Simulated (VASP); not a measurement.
# Sb2Pt (Geversite): molecular dynamics, part 2 of 3

Wanted: temperature and structure of Sb2Pt (Geversite) along a short trajectory. The start is a cell from a database of measured crystal structures.

VASP 6.6.1, plane waves and PAW; the level of theory is named at each step.

So far. Step 2 (Relax the host): The run ended after 3 ionic steps, 0.223 eV below its first step, once forces and stress met EDIFFG = -0.03.

**3. Molecular dynamics**

This step: molecular dynamics on a force field learned on the fly from PBE, most frames from the fitted field; plane waves and PAW (Pt, Sb) (VASP 6.6.1).

System of this step: Sb2Pt (Geversite). The structure is cubic, space group Pa-3 (No. 205). The conventional cell has a = 6.546 Å, b = 6.546 Å, c = 6.546 Å, α = 90.00°, β = 90.00°, γ = 90.00°. Nearest to Pt lie 6 Sb at 2.71 Å. Sb has 3 Pt at 2.71 Å and 1 Sb at 2.83 Å nearest. Farther neighbours are not listed.

Few k-points, a looser threshold and, at fixed cell, a modest cutoff make many steps affordable, at some cost in the accuracy of forces and more in that of pressure. The electronic smearing is set to the highest ionic temperature of the stage, and to no less than 300 K.

INCAR reads:

```
SYSTEM = Sb2Pt
PREC = Normal
ENCUT = 220
EDIFF = 1E-04
NELM = 120
ISMEAR = -1
SIGMA = 0.0862
LREAL = Auto
ALGO = VeryFast
GGA = PE
NBANDS = 104
LASPH = .TRUE.
LWAVE = .FALSE.
LCHARG = .FALSE.
NCORE = 4
IBRION = 0
NSW = 1250
POTIM = 2
TEBEG = 1000
TEEND = 1000
ISYM = 0
ISIF = 2
NELMIN = 4
MAXMIX = 40
NBLOCK = 1
RANDOM_SEED = 600594 0 0
NWRITE = 1
MDALGO = 1
ANDERSEN_PROB = 0
ML_LMLFF = .TRUE.
ML_MODE = train
```

POSCAR reads:

```
Sb2Pt
1.0
    0.0000000000      6.5458062611      6.5458062611
    6.5458062611      0.0000000000      6.5458062611
    6.5458062611      6.5458062611      0.0000000000
Pt Sb
8 16
Direct
    0.5000000000      0.0000000000      0.0000000000
    0.0000000000      0.5000000000      0.5000000000
    0.0000000000      0.0000000000      0.5000000000
    0.5000000000      0.5000000000      0.0000000000
    0.0000000000      0.5000000000      0.0000000000
    0.5000000000      0.0000000000      0.5000000000
    0.0000000000      0.0000000000      0.0000000000
    0.5000000000      0.5000000000      0.5000000000
    0.3124377145      0.5626868565      0.8124377145
    0.8124377145      0.0626868565      0.3124377145
    0.5626868565      0.8124377145      0.3124377145
    0.0626868565      0.3124377145      0.8124377145
    0.8124377145      0.3124377145      0.5626868565
    0.3124377145      0.8124377145      0.0626868565
    0.3124377145      0.3124377145      0.3124377145
    0.8124377145      0.8124377145      0.8124377145
    0.1875622855      0.9373131435      0.6875622855
    0.6875622855      0.4373131435      0.1875622855
    0.9373131435      0.6875622855      0.1875622855
    0.4373131435      0.1875622855      0.6875622855
    0.6875622855      0.1875622855      0.9373131435
    0.1875622855      0.6875622855      0.4373131435
    0.1875622855      0.1875622855      0.1875622855
    0.6875622855      0.6875622855      0.6875622855
```

KPOINTS reads:

```
Automatic mesh
0
Gamma
2 2 2
0 0 0
```

The projector-augmented-wave data sets are Pt and Sb (PBE family, release 64).

Started as:

```sh
> mpirun -np 4 vasp_std
```

What it wrote:

```text
[banner, memory and clock lines left out]
running    4 mpi-ranks, on    1 nodes
 distrk:  each k-point on    4 cores,    1 groups
 distr:  one band on    4 cores,    1 groups

 POSCAR found type information on POSCAR PtSb
 POSCAR found :  2 types and      24 ions
 LDA part: xc-table for (Slater+PW92), standard interpolation
 Machine learning feature enabled
 Passing communicator to machine learning
 Initializing machine learning...
 - Setting up shared memory
 - Starting setup for ML_MODE = train
 - No ML_AB file present, starting from scratch
 - Set file names and create output files
 - Determine present atom types
 - Setting up force field parameters
 - Estimating memory consumption
 - Allocating main work arrays
 - Preparing memory for new training data
 - Preparing spherical harmonics calculator
 Completed machine learning initialization
 POSCAR, INCAR and KPOINTS ok, starting setup
 FFT: planning ... GRIDC
 FFT: planning ... GRID_SOFT
 FFT: planning ... GRID
 WAVECAR not read
 entering main loop
       N       E                     dE             d eps       ncg     rms          rms(c)
RMM:   1     0.996252024057E+03    0.99625E+03   -0.27665E+04   832   0.552E+02
RMM:   2     0.225425820536E+03   -0.77083E+03   -0.75465E+03   832   0.156E+02
RMM:   3     0.548976577647E-01   -0.22537E+03   -0.21826E+03   832   0.831E+01
RMM:   4    -0.840270373647E+02   -0.84082E+02   -0.67574E+02   832   0.520E+01
RMM:   5    -0.113528148549E+03   -0.29501E+02   -0.24239E+02   832   0.268E+01
RMM:   6    -0.124540612816E+03   -0.11012E+02   -0.88033E+01   832   0.175E+01
RMM:   7    -0.128104014152E+03   -0.35634E+01   -0.32321E+01   832   0.929E+00
RMM:   8    -0.129565662088E+03   -0.14616E+01   -0.12396E+01   832   0.610E+00
RMM:   9    -0.130330537004E+03   -0.76487E+00   -0.73115E+00  1842   0.339E+00
RMM:  10    -0.130447130578E+03   -0.11659E+00   -0.10641E+00  1891   0.106E+00
RMM:  11    -0.130460544177E+03   -0.13414E-01   -0.10593E-01  1876   0.387E-01
RMM:  12    -0.130462137994E+03   -0.15938E-02   -0.14873E-02  1740   0.136E-01    0.232E+01
RMM:  13    -0.127838330318E+03    0.26238E+01   -0.20690E+01  2844   0.105E+01    0.103E+01
RMM:  14    -0.126890279710E+03    0.94805E+00   -0.41947E+00  2630   0.398E+00    0.662E+00
RMM:  15    -0.126616743665E+03    0.27354E+00   -0.57800E-01  1888   0.230E+00    0.779E-01
RMM:  16    -0.126618138391E+03   -0.13947E-02   -0.33680E-02  1672   0.466E-01    0.438E-01
RMM:  17    -0.126618996430E+03   -0.85804E-03   -0.56804E-03  1665   0.225E-01    0.139E-01
RMM:  18    -0.126619132592E+03   -0.13616E-03   -0.13912E-03  1673   0.984E-02    0.415E-02
RMM:  19    -0.126619182947E+03   -0.50355E-04   -0.42155E-04  1330   0.481E-02
      1 T=  1000. E= -.12364599E+03 F= -.12661918E+03 E0= -.12653456E+03  EK= 0.29732E+01 SP= 0.00E+00 SK= 0.00E+00
 bond charge predicted
       N       E                     dE             d eps       ncg     rms          rms(c)
RMM:   1    -0.126582752873E+03    0.36380E-01   -0.18923E+00  1664   0.327E+00    0.298E-01
RMM:   2    -0.126604391645E+03   -0.21639E-01   -0.21715E-01  1664   0.142E+00    0.160E-01
RMM:   3    -0.126608598530E+03   -0.42069E-02   -0.43900E-02  1666   0.586E-01    0.110E-01
RMM:   4    -0.126609719472E+03   -0.11209E-02   -0.11826E-02  1695   0.309E-01    0.103E-01
RMM:   5    -0.126609937188E+03   -0.21772E-03   -0.28276E-03  1579   0.145E-01    0.641E-02
RMM:   6    -0.126609980850E+03   -0.43662E-04   -0.70324E-04  1503   0.746E-02
      2 T=   997. E= -.12364715E+03 F= -.12660998E+03 E0= -.12652524E+03  EK= 0.29628E+01 SP= 0.00E+00 SK= 0.00E+00
[... from here on, the cycles between the ionic steps are left out ...]
     21 T=   289. E= -.12364043E+03 F= -.12449860E+03 E0= -.12449860E+03  EK= 0.85817E+00 SP= 0.00E+00 SK= 0.00E+00
     41 T=   420. E= -.12364418E+03 F= -.12489157E+03 E0= -.12489157E+03  EK= 0.12474E+01 SP= 0.00E+00 SK= 0.00E+00
     61 T=   516. E= -.12364824E+03 F= -.12518110E+03 E0= -.12518110E+03  EK= 0.15329E+01 SP= 0.00E+00 SK= 0.00E+00
     81 T=   380. E= -.12362541E+03 F= -.12475658E+03 E0= -.12475658E+03  EK= 0.11312E+01 SP= 0.00E+00 SK= 0.00E+00
    101 T=   675. E= -.12362718E+03 F= -.12563335E+03 E0= -.12563335E+03  EK= 0.20062E+01 SP= 0.00E+00 SK= 0.00E+00
    121 T=   442. E= -.12361310E+03 F= -.12492795E+03 E0= -.12492795E+03  EK= 0.13148E+01 SP= 0.00E+00 SK= 0.00E+00
    141 T=   596. E= -.12361371E+03 F= -.12538648E+03 E0= -.12538648E+03  EK= 0.17728E+01 SP= 0.00E+00 SK= 0.00E+00
    161 T=   526. E= -.12361486E+03 F= -.12517931E+03 E0= -.12517931E+03  EK= 0.15644E+01 SP= 0.00E+00 SK= 0.00E+00
    181 T=   202. E= -.12361868E+03 F= -.12422001E+03 E0= -.12422001E+03  EK= 0.60132E+00 SP= 0.00E+00 SK= 0.00E+00
    201 T=   656. E= -.12362055E+03 F= -.12557167E+03 E0= -.12557167E+03  EK= 0.19511E+01 SP= 0.00E+00 SK= 0.00E+00
    221 T=   538. E= -.12362014E+03 F= -.12521926E+03 E0= -.12521926E+03  EK= 0.15991E+01 SP= 0.00E+00 SK= 0.00E+00
    241 T=   466. E= -.12362013E+03 F= -.12500600E+03 E0= -.12500600E+03  EK= 0.13859E+01 SP= 0.00E+00 SK= 0.00E+00
    261 T=   584. E= -.12362032E+03 F= -.12535535E+03 E0= -.12535535E+03  EK= 0.17350E+01 SP= 0.00E+00 SK= 0.00E+00
    281 T=   425. E= -.12362009E+03 F= -.12488379E+03 E0= -.12488379E+03  EK= 0.12637E+01 SP= 0.00E+00 SK= 0.00E+00
    301 T=   467. E= -.12362017E+03 F= -.12500883E+03 E0= -.12500883E+03  EK= 0.13887E+01 SP= 0.00E+00 SK= 0.00E+00
    321 T=   549. E= -.12362034E+03 F= -.12525331E+03 E0= -.12525331E+03  EK= 0.16330E+01 SP= 0.00E+00 SK= 0.00E+00
    341 T=   445. E= -.12361968E+03 F= -.12494231E+03 E0= -.12494231E+03  EK= 0.13226E+01 SP= 0.00E+00 SK= 0.00E+00
    361 T=   615. E= -.12362027E+03 F= -.12544790E+03 E0= -.12544790E+03  EK= 0.18276E+01 SP= 0.00E+00 SK= 0.00E+00
    381 T=   352. E= -.12361792E+03 F= -.12466569E+03 E0= -.12466569E+03  EK= 0.10478E+01 SP= 0.00E+00 SK= 0.00E+00
    401 T=   509. E= -.12362110E+03 F= -.12513577E+03 E0= -.12513577E+03  EK= 0.15147E+01 SP= 0.00E+00 SK= 0.00E+00
    421 T=   646. E= -.12362126E+03 F= -.12554042E+03 E0= -.12554042E+03  EK= 0.19192E+01 SP= 0.00E+00 SK= 0.00E+00
    441 T=   373. E= -.12362086E+03 F= -.12472967E+03 E0= -.12472967E+03  EK= 0.11088E+01 SP= 0.00E+00 SK= 0.00E+00
    461 T=   565. E= -.12362130E+03 F= -.12530251E+03 E0= -.12530251E+03  EK= 0.16812E+01 SP= 0.00E+00 SK= 0.00E+00
    481 T=   496. E= -.12362100E+03 F= -.12509633E+03 E0= -.12509633E+03  EK= 0.14753E+01 SP= 0.00E+00 SK= 0.00E+00
    501 T=   398. E= -.12362120E+03 F= -.12480425E+03 E0= -.12480425E+03  EK= 0.11830E+01 SP= 0.00E+00 SK= 0.00E+00
    521 T=   563. E= -.12361058E+03 F= -.12528467E+03 E0= -.12528467E+03  EK= 0.16741E+01 SP= 0.00E+00 SK= 0.00E+00
    541 T=   500. E= -.12361030E+03 F= -.12509824E+03 E0= -.12509824E+03  EK= 0.14879E+01 SP= 0.00E+00 SK= 0.00E+00
    561 T=   623. E= -.12361075E+03 F= -.12546263E+03 E0= -.12546263E+03  EK= 0.18519E+01 SP= 0.00E+00 SK= 0.00E+00
    581 T=   459. E= -.12361035E+03 F= -.12497583E+03 E0= -.12497583E+03  EK= 0.13655E+01 SP= 0.00E+00 SK= 0.00E+00
    601 T=   306. E= -.12360999E+03 F= -.12451890E+03 E0= -.12451890E+03  EK= 0.90891E+00 SP= 0.00E+00 SK= 0.00E+00
    621 T=   603. E= -.12361276E+03 F= -.12540486E+03 E0= -.12540486E+03  EK= 0.17921E+01 SP= 0.00E+00 SK= 0.00E+00
    641 T=   484. E= -.12361242E+03 F= -.12505184E+03 E0= -.12505184E+03  EK= 0.14394E+01 SP= 0.00E+00 SK= 0.00E+00
    661 T=   533. E= -.12361248E+03 F= -.12519822E+03 E0= -.12519822E+03  EK= 0.15857E+01 SP= 0.00E+00 SK= 0.00E+00
    681 T=   654. E= -.12361284E+03 F= -.12555619E+03 E0= -.12555619E+03  EK= 0.19433E+01 SP= 0.00E+00 SK= 0.00E+00
    701 T=   297. E= -.12361201E+03 F= -.12449634E+03 E0= -.12449634E+03  EK= 0.88433E+00 SP= 0.00E+00 SK= 0.00E+00
    721 T=   500. E= -.12360915E+03 F= -.12509467E+03 E0= -.12509467E+03  EK= 0.14855E+01 SP= 0.00E+00 SK= 0.00E+00
    741 T=   500. E= -.12360880E+03 F= -.12509549E+03 E0= -.12509549E+03  EK= 0.14867E+01 SP= 0.00E+00 SK= 0.00E+00
    761 T=   573. E= -.12360901E+03 F= -.12531163E+03 E0= -.12531163E+03  EK= 0.17026E+01 SP= 0.00E+00 SK= 0.00E+00
    781 T=   560. E= -.12360907E+03 F= -.12527274E+03 E0= -.12527274E+03  EK= 0.16637E+01 SP= 0.00E+00 SK= 0.00E+00
    801 T=   363. E= -.12360853E+03 F= -.12468829E+03 E0= -.12468829E+03  EK= 0.10798E+01 SP= 0.00E+00 SK= 0.00E+00
    821 T=   593. E= -.12360914E+03 F= -.12537129E+03 E0= -.12537129E+03  EK= 0.17622E+01 SP= 0.00E+00 SK= 0.00E+00
    841 T=   446. E= -.12360897E+03 F= -.12493523E+03 E0= -.12493523E+03  EK= 0.13263E+01 SP= 0.00E+00 SK= 0.00E+00
    861 T=   409. E= -.12360867E+03 F= -.12482510E+03 E0= -.12482510E+03  EK= 0.12164E+01 SP= 0.00E+00 SK= 0.00E+00
    881 T=   663. E= -.12360921E+03 F= -.12558132E+03 E0= -.12558132E+03  EK= 0.19721E+01 SP= 0.00E+00 SK= 0.00E+00
    901 T=   461. E= -.12360869E+03 F= -.12497978E+03 E0= -.12497978E+03  EK= 0.13711E+01 SP= 0.00E+00 SK= 0.00E+00
    921 T=   484. E= -.12360894E+03 F= -.12504786E+03 E0= -.12504786E+03  EK= 0.14389E+01 SP= 0.00E+00 SK= 0.00E+00
    941 T=   492. E= -.12360898E+03 F= -.12507151E+03 E0= -.12507151E+03  EK= 0.14625E+01 SP= 0.00E+00 SK= 0.00E+00
    961 T=   489. E= -.12360879E+03 F= -.12506336E+03 E0= -.12506336E+03  EK= 0.14546E+01 SP= 0.00E+00 SK= 0.00E+00
    981 T=   551. E= -.12360901E+03 F= -.12524846E+03 E0= -.12524846E+03  EK= 0.16394E+01 SP= 0.00E+00 SK= 0.00E+00
   1001 T=   459. E= -.12360877E+03 F= -.12497282E+03 E0= -.12497282E+03  EK= 0.13640E+01 SP= 0.00E+00 SK= 0.00E+00
   1021 T=   534. E= -.12360898E+03 F= -.12519652E+03 E0= -.12519652E+03  EK= 0.15875E+01 SP= 0.00E+00 SK= 0.00E+00
   1041 T=   479. E= -.12360892E+03 F= -.12503274E+03 E0= -.12503274E+03  EK= 0.14238E+01 SP= 0.00E+00 SK= 0.00E+00
   1061 T=   426. E= -.12360877E+03 F= -.12487550E+03 E0= -.12487550E+03  EK= 0.12667E+01 SP= 0.00E+00 SK= 0.00E+00
   1081 T=   592. E= -.12360898E+03 F= -.12536877E+03 E0= -.12536877E+03  EK= 0.17598E+01 SP= 0.00E+00 SK= 0.00E+00
   1101 T=   571. E= -.12360911E+03 F= -.12530566E+03 E0= -.12530566E+03  EK= 0.16965E+01 SP= 0.00E+00 SK= 0.00E+00
   1121 T=   383. E= -.12360911E+03 F= -.12474721E+03 E0= -.12474721E+03  EK= 0.11381E+01 SP= 0.00E+00 SK= 0.00E+00
   1141 T=   501. E= -.12360962E+03 F= -.12510022E+03 E0= -.12510022E+03  EK= 0.14906E+01 SP= 0.00E+00 SK= 0.00E+00
   1161 T=   501. E= -.12360939E+03 F= -.12509986E+03 E0= -.12509986E+03  EK= 0.14905E+01 SP= 0.00E+00 SK= 0.00E+00
   1181 T=   551. E= -.12360948E+03 F= -.12524646E+03 E0= -.12524646E+03  EK= 0.16370E+01 SP= 0.00E+00 SK= 0.00E+00
   1201 T=   505. E= -.12360938E+03 F= -.12511116E+03 E0= -.12511116E+03  EK= 0.15018E+01 SP= 0.00E+00 SK= 0.00E+00
   1221 T=   507. E= -.12360931E+03 F= -.12511654E+03 E0= -.12511654E+03  EK= 0.15072E+01 SP= 0.00E+00 SK= 0.00E+00
   1241 T=   544. E= -.12360972E+03 F= -.12522564E+03 E0= -.12522564E+03  EK= 0.16159E+01 SP= 0.00E+00 SK= 0.00E+00
   1249 T=   469. E= -.12360659E+03 F= -.12500221E+03 E0= -.12500221E+03  EK= 0.13956E+01 SP= 0.00E+00 SK= 0.00E+00
   1250 T=   456. E= -.12360654E+03 F= -.12496159E+03 E0= -.12496159E+03  EK= 0.13551E+01 SP= 0.00E+00 SK= 0.00E+00
```

Run time: 19 min. Hardware: 4 MPI ranks of AMD EPYC 7R43, shared host; peak memory 3.8 GiB.

(Part 2 of 3 ends here.)

[Lines on the potential files, build, host, timing and source positions are cut from VASP's logs without a mark.]

[Logs are printed without paths, hosts, clocks, repeated set-up lines and the standing remarks that a program may print on its own settings, such as how far it seeks lower states.]

[Hosts, paths, dates, database ids (printed as entryN), source tags and the programs' standing remarks are cut or masked in the printed files.]

[Runs that stopped without an error message from VASP are left out.]
